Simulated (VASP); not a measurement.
# Al15InN16 (a cell with a defect) in VASP: single point with PBE

Aim: the single point of Al15InN16 (a cell with a defect) with PBE.

All numbers are computed with VASP 6.6.1; they aren't measurements. Logs are shortened: lines on timing, memory, paths and dates and some standing lists are left out, and cuts for length are marked.

**1. The cell of the first run**

The cell holds a defect, 32 atoms: a = 6.260 Å, b = 6.260 Å, c = 10.035 Å, α = 90.00°, β = 90.00°, γ = 120.00°.

**2. Single point, PBE, collinear spin**

File INCAR:

```
SYSTEM = Al15InN16
PREC = Accurate
ENCUT = 520
EDIFF = 1E-7
ISMEAR = 0
SIGMA = 0.01
LREAL = Auto
LASPH = .TRUE.
NELM = 150
ALGO = Normal
ISIF = 2
LWAVE = .FALSE.
LCHARG = .FALSE.
ISPIN = 2
MAGMOM = 0 0 0 0 0 0 0 0 0 0 0 0 0 0 0 0.05 0.12 0 0 0.12 0.03 0 0.01 0.02 0.03 0.01 0.01 0.02 0.01 0 0 0.01
LORBIT = 11
NUPDOWN = 1.0
GGA = PE
NELECT = 139.0
NBANDS = 95
```

File KPOINTS:

```
Automatic mesh
0
Gamma
  1 1 1
  0.25 0.25 0.25
```

File POSCAR:

```
Al15InN16
1.0
    6.2595139092      0.0000000618      0.0000000000
   -3.1297570081      5.4208980298      0.0000000000
    0.0000000000      0.0000000000     10.0348065900
Al In N
15 1 16
Direct
    0.3353406964      0.1641888626      0.2386517630
    0.3286126226      0.1712979644      0.7498907403
    0.1635567524      0.3362740876      0.9934784613
    0.3326803711      0.6691905355      0.2471716491
    0.1692748426      0.8377626880      0.4975655671
    0.3338049629      0.6770179584      0.7577720555
    0.1628520403      0.8347691999      0.9988343307
    0.8304627047      0.1670952637      0.2470831024
    0.6617231479      0.3301938473      0.4975310201
    0.8234023218      0.1663144069      0.7575565021
    0.6647744695      0.3369033850      0.9987360627
    0.8328918350      0.6667285612      0.2498347991
    0.6667721316      0.8329686879      0.5001485789
    0.8310762020      0.6687289179      0.7475066404
    0.6656116249      0.8340523618      1.0023812898
    0.1746487503      0.3242001176      0.5085267430
    0.3542189963      0.1451398384      0.4183755068
    0.1669564667      0.3327145422      0.1858524262
    0.3317180782      0.1677151411      0.9412324806
    0.1586354064      0.3422785421      0.7293566089
    0.3441364709      0.6896933218      0.4333890772
    0.1611099991      0.8274385384      0.1842676035
    0.3352595006      0.6777802237      0.9459124996
    0.1672451390      0.8353462165      0.6901326947
    0.8095177441      0.1554992147      0.4332337155
    0.6717595132      0.3385703460      0.1842192027
    0.8220672704      0.1644583358      0.9457009524
    0.6646201262      0.3322867161      0.6900185395
    0.8337327814      0.6654468712      0.4383324261
    0.6682861688      0.8313920398      0.1889879647
    0.8297387062      0.6698739056      0.9367772568
    0.6644111919      0.8357162101      0.6930941439
```

Potentials or basis: VASP PAW PBE potentials, release 64 (Al, In_d, N).

Launch:

```
$ cat potpaw_PBE.64/Al/POTCAR potpaw_PBE.64/In_d/POTCAR potpaw_PBE.64/N/POTCAR > POTCAR
$ mpirun -np 1 vasp_std > vasp.out
```

OUTCAR:

```text
SYSTEM = Al15InN16
   PREC = Accurate
   ENCUT = 520
   EDIFF = 1E-7
   ISMEAR = 0
   LREAL = Auto
   LASPH = .TRUE.
   NELM = 150
   ISIF = 2
   ISPIN = 2
   LORBIT = 11
   NUPDOWN = 1.0
   GGA = PE
   NELECT = 139.0

 ion  position               nearest neighbor table
   1  0.335  0.164  0.239-  17 1.82  18 1.90  26 1.90  22 1.91   7 3.00  11 3.00   3 3.09   8 3.09
                             4 3.09  12 3.13  12 3.13   9 3.14   5 3.14   8 3.17   4 3.17  16 3.22
   2  0.329  0.171  0.750-  20 1.86  24 1.92  28 1.92  19 1.92  16 2.94   3 3.03  11 3.09   7 3.09
                             9 3.11   6 3.11   5 3.11  10 3.11  14 3.13  14 3.13  10 3.15   6 3.15
   3  0.164  0.336  0.993-  19 1.90  23 1.91  27 1.91  18 1.93  10 3.00   6 3.00   2 3.03   1 3.09
                             8 3.12   4 3.12   7 3.12  11 3.12  15 3.13  15 3.13  11 3.14   7 3.14
   4  0.333  0.669  0.247-  21 1.87  22 1.90  30 1.91  18 1.93  15 3.05   7 3.08   5 3.09   1 3.09
                             8 3.12  13 3.12   3 3.12  12 3.12  12 3.14   8 3.14   1 3.17  16 3.22
   5  0.169  0.838  0.498-  17 1.86  21 1.87  29 1.91  24 1.93  16 3.03   9 3.08  12 3.08   4 3.09
                            14 3.11   2 3.11  13 3.13  13 3.13   1 3.14   6 3.15   9 3.18  16 3.23
   6  0.334  0.677  0.758-  20 1.84  24 1.89  23 1.89  32 1.91   3 3.00   7 3.00  15 3.04  10 3.06
                             2 3.11  14 3.12  14 3.14   2 3.15  16 3.15   5 3.15  13 3.15  10 3.20
   7  0.163  0.835  0.999-  22 1.86  23 1.86  19 1.90  31 1.91   1 3.00   6 3.00   4 3.08  12 3.09
                             2 3.09  14 3.10  15 3.11  11 3.12   3 3.12   3 3.14  11 3.14  15 3.15
   8  0.830  0.167  0.247-  25 1.87  26 1.90  30 1.91  18 1.92  15 3.05  11 3.09   9 3.09   1 3.09
                             4 3.12  13 3.12  12 3.12   3 3.12  12 3.14   4 3.14   1 3.17  16 3.22
   9  0.662  0.330  0.498-  17 1.86  25 1.87  29 1.91  28 1.93  16 3.03   5 3.08  12 3.08   8 3.09
[... 17 lines left out ...]
  19  0.332  0.168  0.941-   7 1.90  11 1.90   3 1.90   2 1.92
  20  0.159  0.342  0.729-   6 1.84  10 1.84   2 1.86  16 2.22
  21  0.344  0.690  0.433-   5 1.87   4 1.87  13 1.88  16 2.12
  22  0.161  0.827  0.184-   7 1.86   4 1.90  12 1.90   1 1.91
[... 8 lines left out ...]
  31  0.830  0.670  0.937-  15 1.90  14 1.90  11 1.91   7 1.91
  32  0.664  0.836  0.693-  14 1.89  10 1.91   6 1.91  13 1.94

  LATTYP: Found a hexagonal cell.
 ALAT       =     6.2595139092
 C/A-ratio  =     1.6031287310

  Lattice vectors:

 A1 = (   6.2595139092,   0.0000000618,   0.0000000000)
 A2 = (  -3.1297570081,   5.4208980298,   0.0000000000)
 A3 = (   0.0000000000,   0.0000000000,  10.0348065900)

Analysis of symmetry for initial positions (statically):
=====================================================================
 Subroutine PRICEL returns:
 Original cell was already a primitive cell.

 Routine SETGRP: Setting up the symmetry group for a
 hexagonal supercell.

 Subroutine GETGRP returns: Found  1 space group operations
 (whereof  1 operations were pure point group operations)
 out of a pool of 24 trial point group operations.

The static configuration has the point symmetry C_1 .

[... 220 lines left out ...]
 fundamental gap:      0.4309010736
 Fermi energy:        10.8000623553

 spin component 1

 k-point     1 :       0.2500    0.2500    0.2500
  band No.  band energies     occupation
      1      -8.4367      1.00000
      2      -8.0151      1.00000
      3      -7.8332      1.00000
      4      -7.7826      1.00000
      5      -7.5351      1.00000
      6      -7.3999      1.00000
[... 493 lines left out ...]
     80      13.0137      0.00000
     81      13.2621      0.00000
 Fermi energy:         6.4094118944

 spin component 2

 k-point     1 :       0.2500    0.2500    0.2500
  band No.  band energies     occupation
      1      -8.4120      1.00000
      2      -7.9717      1.00000
      3      -7.8127      1.00000
      4      -7.7457      1.00000
      5      -7.4980      1.00000
      6      -7.3544      1.00000
[... 493 lines left out ...]
     80      13.0820      0.00000
     81      13.3185      0.00000
 [bands above 81 left out]

------------------------ aborting loop because EDIFF is reached ----------------------------------------

  FORCE on cell =-STRESS in cart. coord.  units (eV):
  Direction    XX          YY          ZZ          XY          YZ          ZX
  --------------------------------------------------------------------------------------
  -------------------------------------------------------------------------------------
  Total       20.5967638     18.1925095     33.8641316     -2.1067165      0.8118428     -1.3843127
  in kB       96.9144903     85.6016899    159.3417822     -9.9127880      3.8199849     -6.5136429
  external PRESSURE =     113.9526542 kB  Pullay stress =       0.0000000 kB

 VOLUME and BASIS-vectors are now :
 -----------------------------------------------------------------------------
  energy-cutoff  :      520.00
  volume of cell :      340.50
      direct lattice vectors                 reciprocal lattice vectors
     6.259513909  0.000000062  0.000000000     0.159756813  0.092235641  0.000000000
    -3.129757008  5.420898030  0.000000000    -0.000000002  0.184471279  0.000000000
     0.000000000  0.000000000 10.034806590     0.000000000  0.000000000  0.099653141

 POSITION                                       TOTAL-FORCE (eV/Angst)
 -----------------------------------------------------------------------------------
      1.58520      0.89005      2.39482         0.078060     -0.051613     -0.031300
      1.52083      0.92859      7.52501         0.100730     -0.061285     -0.018627
     -0.02867      1.82291      9.96936        -0.125072      0.064129     -0.055503
     -0.01199      3.62761      2.48032         0.124522     -0.098763      0.020087
     -1.56242      4.54143      4.99297        -0.086277      0.070693      0.007060
     -0.02944      3.67005      7.60410         0.109016     -0.083957     -0.029029
[... 24 lines left out ...]
      3.09722      3.63132      9.40038         0.165752     -0.092227      0.016601
      1.54330      4.53033      6.95507        -0.134208      0.062142     -0.146756
 -----------------------------------------------------------------------------------
    total drift:                               -0.002089      0.011139     -0.002560

  FREE ENERGIE OF THE ION-ELECTRON SYSTEM (eV)
  ---------------------------------------------------
  free  energy   TOTEN  =      -225.0820619836 eV

  energy  without entropy=     -225.0820619836  energy(sigma->0) =     -225.08206198

 total charge

# of ion       s       p       d       tot
------------------------------------------
    1        0.382   0.453   0.000   0.835
    2        0.375   0.437   0.000   0.812
    3        0.372   0.425   0.000   0.797
    4        0.377   0.435   0.000   0.812
    5        0.376   0.444   0.000   0.820
    6        0.382   0.456   0.000   0.838
[... 24 lines left out ...]
   31        1.230   2.622   0.000   3.852
   32        1.230   2.612   0.000   3.842
--------------------------------------------------
tot         26.297  49.449  10.007  85.754

 magnetization (x)

# of ion       s       p       d       tot
------------------------------------------
    1        0.002   0.005   0.000   0.007
    2       -0.000   0.003   0.000   0.003
    3        0.000   0.002   0.000   0.002
    4        0.001   0.001   0.000   0.002
    5       -0.000   0.002   0.000   0.001
    6        0.001   0.004   0.000   0.005
[... 24 lines left out ...]
   31        0.000   0.000   0.000   0.001
   32        0.001   0.005   0.000   0.006
--------------------------------------------------
tot          0.162   0.353   0.008   0.523
```

It took 8.4 min on 1 thread of Intel Xeon 6975P-C (Granite Rapids), shared host; peak memory 0.71 GiB.

What came out:

```yaml
Free_energy: -225.0821 eV
Largest_force: 0.295 eV/Å
Net_moment: 1.00 μB per cell
Site_moments: Al +0.01, +0.00, -0.00 (each value once); In +0.14; N +0.12, -0.00, +0.00, +0.11, +0.03, +0.01 (each value once) μB
Valence_electrons_inside_the_program's_atomic_spheres: Al 0.83, 0.81, 0.80, 0.82, 0.84 (each value once); In 11.72; N 3.88, 3.83, 3.86, 3.87, 3.85, 3.84 (each value once)
```

Forces on the atoms (eV/Å):
```
Al   0.078 -0.052 -0.031
Al   0.101 -0.061 -0.019
Al  -0.125  0.064 -0.056
Al   0.125 -0.099  0.020
Al  -0.086  0.071  0.007
Al   0.109 -0.084 -0.029
Al  -0.129  0.094 -0.017
Al   0.131 -0.058  0.011
Al  -0.109  0.031 -0.005
Al   0.145 -0.046 -0.015
Al  -0.125  0.041 -0.012
Al   0.089 -0.056 -0.010
Al  -0.081  0.056  0.017
Al   0.118 -0.074 -0.011
Al  -0.118  0.080  0.007
In   0.093 -0.038 -0.040
N    0.258 -0.136  0.043
N   -0.189  0.105 -0.017
N    0.210 -0.111  0.088
N   -0.205  0.086  0.182
N   -0.054 -0.073 -0.124
N   -0.155  0.137  0.059
N    0.166 -0.121 -0.063
N   -0.123  0.041  0.118
N    0.039  0.066 -0.141
N   -0.155  0.057  0.048
N    0.172 -0.073 -0.045
N   -0.130  0.117  0.121
N    0.062 -0.022  0.067
N   -0.143  0.088 -0.022
N    0.166 -0.092  0.017
N   -0.134  0.062 -0.147
```

Caveat: the k points lie up to 1.16 Å⁻¹ apart; the cell carries a net charge on a neutralising background, which shifts energy and pressure; the cell is charged against a uniform background, so pressure and absolute levels hang on convention; spin-orbit coupling is left out, which moves the levels of the heavy elements; the total moment is fixed, so each spin has its own Fermi level.
